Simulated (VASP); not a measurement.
**What goes wrong when the gap of ZrO2 is computed with a bad input**

Aim: see how common mistakes in a band-structure run show up, on ZrO2. The starting structure is a measured crystal structure from the Crystallography Open Database. The atoms were first relaxed with LDA in that cell, in a run that isn't shown, and the relaxed structure is the one below.

Program: VASP 6.6.1. Level of theory: Kohn-Sham DFT with plane waves and PAW; LDA. Results are calculated unless marked as measured.

### 1. Starting point

It takes space group P4_2/nmc (No. 137, tetragonal). The conventional cell has a = 3.612 Å, b = 3.612 Å, c = 5.212 Å, α = 90.00°, β = 90.00°, γ = 90.00°. Zr has 8 O at 2.08 to 2.40 Å nearest. O has 4 Zr at 2.08 to 2.40 Å nearest. Farther neighbours and most contacts between anions are not listed.

As a file:

```xyz
6
Lattice="3.6120 0.0000 0.0000 0.0000 3.6120 0.0000 0.0000 0.0000 5.2120" Properties=species:S:1:pos:R:3 pbc="T T T"
Zr    1.8060    1.8060    2.6060
Zr    0.0000    0.0000    0.0000
O     1.8060    0.0000    4.1843
O     1.8060    0.0000    1.5783
O     0.0000    1.8060    3.6337
O     0.0000    1.8060    1.0277
```

### 2. Reference bands

Input file INCAR:

```
SYSTEM = ZrO2
PREC = Accurate
ENCUT = 460
EDIFF = 1E-06
NELM = 100
ISMEAR = 0
SIGMA = 0.03
LREAL = .FALSE.
ALGO = Normal
GGA = CA
NBANDS = 40
LASPH = .TRUE.
LORBIT = 11
LWAVE = .FALSE.
LCHARG = .FALSE.
KPAR = 8
```

Input file POSCAR:

```
ZrO2
1.0
    3.6120000000      0.0000000000      0.0000000000
    0.0000000000      3.6120000000      0.0000000000
    0.0000000000      0.0000000000      5.2120000000
Zr O
2 4
Direct
    0.5000000000      0.5000000000      0.5000000000
    0.0000000000      0.0000000000      0.0000000000
    0.5000000000      0.0000000000      0.8028184351
    0.5000000000      0.0000000000      0.3028184351
    0.0000000000      0.5000000000      0.6971815649
    0.0000000000      0.5000000000      0.1971815649
```

Input file KPOINTS:

```
Automatic mesh
0
Gamma
6 6 4
0 0 0
```

Input file KPOINTS_OPT:

```
Line mode
8
Line-mode
Reciprocal
  0.00000000   0.00000000   0.00000000 GAMMA
  0.00000000   0.50000000   0.00000000 X

  0.00000000   0.50000000   0.00000000 X
  0.50000000   0.50000000   0.00000000 M

  0.50000000   0.50000000   0.00000000 M
  0.00000000   0.00000000   0.00000000 GAMMA

  0.00000000   0.00000000   0.00000000 GAMMA
  0.00000000   0.00000000   0.50000000 Z

  0.00000000   0.00000000   0.50000000 Z
  0.00000000   0.50000000   0.50000000 R

  0.00000000   0.50000000   0.50000000 R
  0.50000000   0.50000000   0.50000000 A

  0.50000000   0.50000000   0.50000000 A
  0.00000000   0.00000000   0.50000000 Z

  0.00000000   0.50000000   0.00000000 X
  0.00000000   0.50000000   0.50000000 R

  0.50000000   0.50000000   0.00000000 M
  0.50000000   0.50000000   0.50000000 A
```

The projector-augmented-wave data sets are Zr_sv and O (LDA family, release 64).

Command:

```
> mpirun -np 8 vasp_std
```

Log:

```text
[banner, memory and clock lines left out]
running    8 mpi-ranks, on    1 nodes
 distrk:  each k-point on    1 cores,    8 groups
 distr:  one band on    1 cores,    1 groups

 POSCAR found type information on POSCAR ZrO
 POSCAR found :  2 types and       6 ions
|                                                                             |
|           W    W    AA    RRRRR   N    N  II  N    N   GGGG   !!!           |
|           W    W   A  A   R    R  NN   N  II  NN   N  G    G  !!!           |
|           W    W  A    A  R    R  N N  N  II  N N  N  G       !!!           |
|           W WW W  AAAAAA  RRRRR   N  N N  II  N  N N  G  GGG   !            |
|           WW  WW  A    A  R   R   N   NN  II  N   NN  G    G                |
|           W    W  A    A  R    R  N    N  II  N    N   GGGG   !!!           |
|                                                                             |
|     For optimal performance we recommend to set                             |
|       NCORE = 2 up to number-of-cores-per-socket                            |
|     NCORE specifies how many cores store one orbital (NPAR=cpu/NCORE).      |
|     This setting can greatly improve the performance of VASP for DFT.       |
|     The default, NCORE=1 might be grossly inefficient on modern             |
|     multi-core architectures or massively parallel machines. Do your        |
|     Unfortunately you need to use the default for GW and RPA                |
|     calculations (for HF NCORE is supported but not extensively tested      |
|     yet).                                                                   |
|                                                                             |

 LDA part: xc-table for (Slater(with rela. corr.)+CA(PZ))
 , standard interpolation
 POSCAR, INCAR and KPOINTS ok, starting setup
 FFT: planning ... GRIDC
 FFT: planning ... GRID_SOFT
 FFT: planning ... GRID
 WAVECAR not read
 entering main loop
       N       E                     dE             d eps       ncg     rms          rms(c)
DAV:   1     0.357009235523E+03    0.35701E+03   -0.24586E+04  2400   0.112E+03
DAV:   2    -0.498510719020E+02   -0.40686E+03   -0.38496E+03  2784   0.335E+02
DAV:   3    -0.736718452939E+02   -0.23821E+02   -0.23570E+02  3504   0.748E+01
DAV:   4    -0.746823218990E+02   -0.10105E+01   -0.10072E+01  3264   0.122E+01
DAV:   5    -0.746941107734E+02   -0.11789E-01   -0.11788E-01  3104   0.133E+00    0.365E+01
DAV:   6    -0.631082275419E+02    0.11586E+02   -0.27118E+01  2800   0.368E+01    0.121E+01
DAV:   7    -0.628907996653E+02    0.21743E+00   -0.23570E+00  2888   0.837E+00    0.109E+01
DAV:   8    -0.629309636472E+02   -0.40164E-01   -0.13981E+00  2760   0.727E+00    0.100E+01
DAV:   9    -0.627509847609E+02    0.17998E+00   -0.42304E-01  2680   0.393E+00    0.440E-01
DAV:  10    -0.627519177685E+02   -0.93301E-03   -0.15191E-02  2864   0.821E-01    0.892E-01
DAV:  11    -0.627506951027E+02    0.12227E-02   -0.35180E-03  2744   0.417E-01    0.756E-02
DAV:  12    -0.627506876588E+02    0.74440E-05   -0.10024E-04  2936   0.538E-02    0.359E-02
DAV:  13    -0.627506893394E+02   -0.16807E-05   -0.88642E-06  3120   0.164E-02    0.369E-03
DAV:  14    -0.627506892834E+02    0.55990E-07   -0.10151E-06  1944   0.649E-03
   1 F= -.62750689E+02 E0= -.62750689E+02  d E =-.986086E-38
 Start KPOINTS_OPT (optional k-point list driver)
k-point batch [1-30\72]
       N       E                     dE             ncg
DAV:   1     0.111764634145E+04   -0.24751E+05     2400
DAV:   2    -0.108262602867E+05   -0.11944E+05     2744
DAV:   3    -0.115483811350E+05   -0.72212E+03     3776
DAV:   4    -0.115775089320E+05   -0.29128E+02     3144
DAV:   5    -0.115779944094E+05   -0.48548E+00     3168
DAV:   6    -0.115779975294E+05   -0.31200E-02     2984
DAV:   7    -0.115779975795E+05   -0.50082E-04     3032
DAV:   8    -0.115779975806E+05   -0.10798E-05     1888
DAV:   9    -0.115779975807E+05   -0.86511E-07     1784
[...]
k-point batch [61-72\72]
       N       E                     dE             ncg
DAV:   1     0.257365084279E+05   -0.19548E+05      960
DAV:   2     0.210308421892E+05   -0.47057E+04     1104
DAV:   3     0.207447406757E+05   -0.28610E+03     1456
DAV:   4     0.207329370147E+05   -0.11804E+02     1336
DAV:   5     0.207327272843E+05   -0.20973E+00     1192
DAV:   6     0.207327259676E+05   -0.13167E-02     1184
DAV:   7     0.207327259374E+05   -0.30241E-04     1168
DAV:   8     0.207327259366E+05   -0.71911E-06      848
```

It took 21 s on 8 MPI ranks of Intel Xeon Platinum 8259CL at 2.50GHz (Skylake/Cascade Lake), shared host; peak memory 1.8 GiB.

The logs omit lines about the potential files and the build; timing stands in the text.

From OUTCAR (step 2):

```text
ion  position               nearest neighbor table
   1  0.500  0.500  0.500-   4 2.08   5 2.08   4 2.08   5 2.08   3 2.40   3 2.40   6 2.40   6 2.40
                             2 3.65   2 3.65   2 3.65   2 3.65   2 3.65   2 3.65   2 3.65   2 3.65
   2  0.000  0.000  0.000-   3 2.08   6 2.08   6 2.08   3 2.08   5 2.40   5 2.40   4 2.40   4 2.40
                             1 3.65   1 3.65   1 3.65   1 3.65   1 3.65   1 3.65   1 3.65   1 3.65
   3  0.500  0.000  0.803-   2 2.08   2 2.08   1 2.40   1 2.40
   4  0.500  0.000  0.303-   1 2.08   1 2.08   2 2.40   2 2.40
   5  0.000  0.500  0.697-   1 2.08   1 2.08   2 2.40   2 2.40
   6  0.000  0.500  0.197-   2 2.08   2 2.08   1 2.40   1 2.40

  LATTYP: Found a simple tetragonal cell.
 ALAT       =     3.6120000000
 C/A-ratio  =     1.4429678848

 Subroutine GETGRP returns: Found 16 space group operations
 (whereof  8 operations were pure point group operations)

The static configuration has the point symmetry D_2d.
 The point group associated with its full space group is D_4h.

 Found     30 irreducible k-points:

   k-points           NKPTS =     30   k-points in BZ     NKDIM =     30   number of bands    NBANDS=     40

   dimension x,y,z NGX =    28 NGY =   28 NGZ =   36
   dimension x,y,z NGXF=    56 NGYF=   56 NGZF=   72

   ENCUT  =  460.0 eV  33.81 Ry    5.81 a.u.   6.32  6.32  9.11*2*pi/ulx,y,z

   NELECT =      48.0000    total number of electrons

 k-points in reciprocal lattice and weights: Automatic mesh
   0.00000000  0.00000000  0.00000000       0.007
   0.16666667  0.00000000  0.00000000       0.028
   0.33333333  0.00000000  0.00000000       0.028
   0.50000000  0.00000000  0.00000000       0.014
   0.16666667  0.16666667  0.00000000       0.028
   0.33333333  0.16666667  0.00000000       0.056
   0.50000000  0.16666667  0.00000000       0.028
   0.33333333  0.33333333  0.00000000       0.028
   0.50000000  0.33333333  0.00000000       0.028
[...]
0.50000000  0.33333333  0.50000000       0.028
   0.50000000  0.50000000  0.50000000       0.007

 average (electrostatic) potential at core
       1 -76.0055       2 -76.0055       3 -68.2199       4 -68.2199       5 -68.2199
       6 -68.2199

 E-fermi :   6.2549

 k-point     1 :       0.0000    0.0000    0.0000
  band No.  band energies     occupation
    ...
     20       4.6536      2.00000
     21       5.2597      2.00000
     22       5.8400      2.00000
     23       5.8400      2.00000
     24       5.8737      2.00000
     25       9.8690      0.00000
     26      10.3911      0.00000
     27      11.1162      0.00000
     28      11.1995      0.00000
     29      12.5875      0.00000
    ...

 k-point     2 :       0.1667    0.0000    0.0000
  band No.  band energies     occupation
    ...
     20       4.5235      2.00000
     21       5.2416      2.00000
     22       5.3413      2.00000
     23       5.7378      2.00000
     24       5.9323      2.00000
     25      10.3236      0.00000
     26      10.5419      0.00000
     27      11.0203      0.00000
     28      11.1521      0.00000
     29      12.7418      0.00000
    ...

 k-point     3 :       0.3333    0.0000    0.0000
  band No.  band energies     occupation
    ...
     20       4.0128      2.00000
     21       4.4774      2.00000
     22       5.1243      2.00000
     23       5.7284      2.00000
     24       5.9746      2.00000
     25      10.4588      0.00000
     26      10.5704      0.00000
     27      10.9920      0.00000
     28      11.2408      0.00000
     29      12.5020      0.00000
    ...

  Total       -4.2801411     -4.2801411     -3.5469282      0.0000000      0.0000000     -0.0000000
  in kB     -100.8483446   -100.8483446    -83.5724418      0.0000000      0.0000000     -0.0000000
  external PRESSURE =     -95.0897103 kB  Pullay stress =       0.0000000 kB

  energy-cutoff  :      460.00
  volume of cell :       68.00
      direct lattice vectors                 reciprocal lattice vectors
     3.612000000  0.000000000  0.000000000     0.276854928  0.000000000  0.000000000
     0.000000000  3.612000000  0.000000000     0.000000000  0.276854928  0.000000000
     0.000000000  0.000000000  5.212000000     0.000000000  0.000000000  0.191864927

 POSITION                                       TOTAL-FORCE (eV/Angst)
 -----------------------------------------------------------------------------------
      1.80600      1.80600      2.60600         0.000000      0.000000     -0.000000
      0.00000      0.00000      0.00000         0.000000      0.000000     -0.000000
      1.80600      0.00000      4.18429         0.000000      0.000000     -0.003494
      1.80600      0.00000      1.57829         0.000000      0.000000     -0.003494
      0.00000      1.80600      3.63371         0.000000      0.000000      0.003494
      0.00000      1.80600      1.02771        -0.000000     -0.000000      0.003494
 -----------------------------------------------------------------------------------
    total drift:                                0.000000      0.000000      0.000000

  FREE ENERGIE OF THE ION-ELECTRON SYSTEM (eV)
  ---------------------------------------------------
  free  energy   TOTEN  =       -62.7506892834 eV

  energy  without entropy=      -62.7506892834  energy(sigma->0) =      -62.75068928

 total charge
# of ion       s       p       d       tot
------------------------------------------
    1        2.181   6.049   1.395   9.624
    2        2.181   6.049   1.395   9.624
    3        1.561   3.510   0.000   5.070
    4        1.561   3.510   0.000   5.070
    5        1.561   3.510   0.000   5.070
    6        1.561   3.510   0.000   5.070
--------------------------------------------------
tot         10.605  26.136   2.789  39.531

[... 3 further parts left out ...]
```

At this level the cell is under a tension of 9.5 GPa, so at these settings it is away from equilibrium.

The reference gap is 3.859 eV.

### 3. Bands with no empty bands

A slip made on purpose: no empty bands. Against step 2 the input has NBANDS = 24 and no band path (also changed: NELM).

Edit INCAR of step 2 so:

```diff
@@ -4,3 +4,3 @@
 EDIFF = 1E-06
-NELM = 100
+NELM = 60
 ISMEAR = 0
@@ -10,3 +10,3 @@
 GGA = CA
-NBANDS = 40
+NBANDS = 24
 LASPH = .TRUE.
```

POSCAR is that of step 2.

KPOINTS is that of step 2.

Command:

```
> mpirun -np 8 vasp_std
```

Log:

```text
[banner, memory and clock lines left out]
running    8 mpi-ranks, on    1 nodes
[...]
[... a notice as in an earlier step ...]

 LDA part: xc-table for (Slater(with rela. corr.)+CA(PZ))
 , standard interpolation
 POSCAR, INCAR and KPOINTS ok, starting setup
[...]
entering main loop
       N       E                     dE             d eps       ncg     rms          rms(c)
DAV:   1     0.467810159139E+03    0.46781E+03   -0.26615E+04  1440   0.186E+03
DAV:   2    -0.397923238717E+02   -0.50760E+03   -0.50760E+03  2072   0.497E+02
DAV:   3    -0.733012132419E+02   -0.33509E+02   -0.33509E+02  2056   0.118E+02
DAV:   4    -0.746598462966E+02   -0.13586E+01   -0.13586E+01  1880   0.224E+01
[...]
DAV:  12    -0.627506890875E+02    0.43187E-04   -0.18457E-04  1720   0.101E-01    0.100E-02
DAV:  13    -0.627506897856E+02   -0.69809E-06   -0.43862E-05  1864   0.378E-02    0.879E-03
DAV:  14    -0.627506892405E+02    0.54506E-06   -0.24380E-06   816   0.111E-02
[...]
|           W    W   A  A   R    R  NN   N  II  NN   N  G    G  !!!           |
|           W    W  A    A  R    R  N N  N  II  N N  N  G       !!!           |
|           W WW W  AAAAAA  RRRRR   N  N N  II  N  N N  G  GGG   !            |
|           WW  WW  A    A  R   R   N   NN  II  N   NN  G    G                |
|           W    W  A    A  R    R  N    N  II  N    N   GGGG   !!!           |
|                                                                             |
|     Your highest band is occupied at some k-points! Unless you are          |
|     performing a calculation for an insulator or semiconductor, without     |
|     unoccupied bands, you have included TOO FEW BANDS!! Please increase     |
|     the parameter NBANDS in file INCAR to ensure that the highest band      |
|     is unoccupied at all k-points. It is always recommended to include      |
|     a few unoccupied bands to accelerate the convergence of                 |
|     molecular-dynamics runs (even for insulators or semiconductors),        |
|     since the presence of unoccupied bands improves wavefunction            |
|     prediction and helps to suppress 'band-crossings'.                      |
|                                                                             |

   1 F= -.62750689E+02 E0= -.62750689E+02  d E =-.464943E-14
```

Elapsed: 7 s, on 8 MPI ranks; peak memory 1.4 GiB.

Parts of OUTCAR (step 3):

```text
  Total       -4.2755333     -4.2755333     -3.5428499      0.0000000      0.0000000     -0.0000000
  in kB     -100.7397782   -100.7397782    -83.4763481      0.0000000      0.0000000     -0.0000000
  external PRESSURE =     -94.9853015 kB  Pullay stress =       0.0000000 kB

 POSITION                                       TOTAL-FORCE (eV/Angst)
 -----------------------------------------------------------------------------------
      1.80600      1.80600      2.60600         0.000000     -0.000000      0.000000
      0.00000      0.00000      0.00000        -0.000000     -0.000000      0.000000
      1.80600      0.00000      4.18429        -0.000000     -0.000000     -0.003630
      1.80600      0.00000      1.57829         0.000000     -0.000000     -0.003630
      0.00000      1.80600      3.63371         0.000000      0.000000      0.003630
      0.00000      1.80600      1.02771        -0.000000     -0.000000      0.003630
 -----------------------------------------------------------------------------------
    total drift:                                0.000000      0.000000      0.000000

  FREE ENERGIE OF THE ION-ELECTRON SYSTEM (eV)
  ---------------------------------------------------
  free  energy   TOTEN  =       -62.7506892405 eV

  energy  without entropy=      -62.7506892405  energy(sigma->0) =      -62.75068924

[... 1 part as in an earlier step ...]

[... 2 further parts left out ...]
[key lines of the parts left out:]
E-fermi :   6.1392
```

The run converges, yet it holds no empty band, so no gap can be read from it.

### 4. Bands with a cutoff far too low

A slip made on purpose: a cutoff far too low. Against step 2 the input has ENCUT = 180 (also changed: NELM).

Edit INCAR of step 3 so:

```diff
@@ -2,3 +2,3 @@
 PREC = Accurate
-ENCUT = 460
+ENCUT = 180
 EDIFF = 1E-06
@@ -10,3 +10,3 @@
 GGA = CA
-NBANDS = 24
+NBANDS = 40
 LASPH = .TRUE.
```

POSCAR is that of step 3.

KPOINTS is that of step 3.

KPOINTS_OPT is that of step 2.

Command:

```
> mpirun -np 8 vasp_std
```

Log:

```text
[... set-up lines as in an earlier step ...]
 entering main loop
       N       E                     dE             d eps       ncg     rms          rms(c)
DAV:   1     0.146595886152E+03    0.14660E+03   -0.13691E+04  2616   0.563E+02
DAV:   2    -0.603037005607E+02   -0.20690E+03   -0.19896E+03  2888   0.209E+02
DAV:   3    -0.710933287998E+02   -0.10790E+02   -0.10721E+02  3712   0.382E+01
DAV:   4    -0.712243295179E+02   -0.13100E+00   -0.13090E+00  2864   0.388E+00
[...]
DAV:  12    -0.648843305385E+02    0.11891E-04   -0.52550E-05  2808   0.362E-02    0.212E-02
DAV:  13    -0.648843201587E+02    0.10380E-04   -0.23649E-05  2944   0.279E-02    0.473E-03
DAV:  14    -0.648843202418E+02   -0.83091E-07   -0.14992E-06  2088   0.519E-03
   1 F= -.64884320E+02 E0= -.64884320E+02  d E =-.269602E-26
 Start KPOINTS_OPT (optional k-point list driver)
k-point batch [1-30\72]
       N       E                     dE             ncg
DAV:   1    -0.528088951071E+04   -0.21873E+05     2656
DAV:   2    -0.115629271343E+05   -0.62820E+04     2848
DAV:   3    -0.119195956244E+05   -0.35667E+03     3792
DAV:   4    -0.119231200856E+05   -0.35245E+01     2768
DAV:   5    -0.119231562654E+05   -0.36180E-01     3112
DAV:   6    -0.119231569421E+05   -0.67666E-03     2776
DAV:   7    -0.119231569707E+05   -0.28658E-04     2384
DAV:   8    -0.119231569724E+05   -0.16890E-05     1768
DAV:   9    -0.119231569725E+05   -0.13416E-06     1728
[...]
k-point batch [61-72\72]
       N       E                     dE             ncg
DAV:   1     0.136613760094E+05   -0.14759E+05     1024
DAV:   2     0.110446523031E+05   -0.26167E+04     1152
DAV:   3     0.108986377560E+05   -0.14601E+03     1512
DAV:   4     0.108971724978E+05   -0.14653E+01     1152
DAV:   5     0.108971568842E+05   -0.15614E-01     1216
DAV:   6     0.108971567815E+05   -0.10276E-03     1112
DAV:   7     0.108971567802E+05   -0.12781E-05     1032
DAV:   8     0.108971567802E+05   -0.39097E-07      728
```

Wall time 5.2 s (8 MPI ranks); peak memory 1 GiB; 36 s of CPU time.

OUTCAR, selected parts (step 4):

```text
  Total     -110.4635984   -110.4635984   -111.8839454      0.0000000      0.0000000      0.0000000
  in kB    -2602.7345575  -2602.7345575  -2636.2006612      0.0000000      0.0000000      0.0000000
  external PRESSURE =   -2613.8899254 kB  Pullay stress =       0.0000000 kB

 POSITION                                       TOTAL-FORCE (eV/Angst)
 -----------------------------------------------------------------------------------
      1.80600      1.80600      2.60600         0.000000     -0.000000      0.000000
      0.00000      0.00000      0.00000        -0.000000      0.000000      0.000000
      1.80600      0.00000      4.18429        -0.000000      0.000000     -1.072889
      1.80600      0.00000      1.57829        -0.000000      0.000000     -1.072889
      0.00000      1.80600      3.63371         0.000000      0.000000      1.072889
      0.00000      1.80600      1.02771         0.000000      0.000000      1.072889
 -----------------------------------------------------------------------------------
    total drift:                                0.000000      0.000000      0.000000

  FREE ENERGIE OF THE ION-ELECTRON SYSTEM (eV)
  ---------------------------------------------------
  free  energy   TOTEN  =       -64.8843202418 eV

  energy  without entropy=      -64.8843202418  energy(sigma->0) =      -64.88432024

[... 1 part as in an earlier step ...]

[... 2 further parts left out ...]
[key lines of the parts left out:]
E-fermi :   6.4053
```

With a cutoff far too low the gap is 3.936 eV, +0.077 eV from the reference.

(Continued in part 2 of 2.)

[Lines on the potential files, build, host, timing and source positions are cut from VASP's logs without a mark.]

[Logs are printed without paths, hosts, clocks, repeated set-up lines and the standing remarks that a program may print on its own settings, such as how far it seeks lower states.]

[Hosts, paths, dates, database ids (printed as entryN), source tags and the programs' standing remarks are cut or masked in the printed files.]
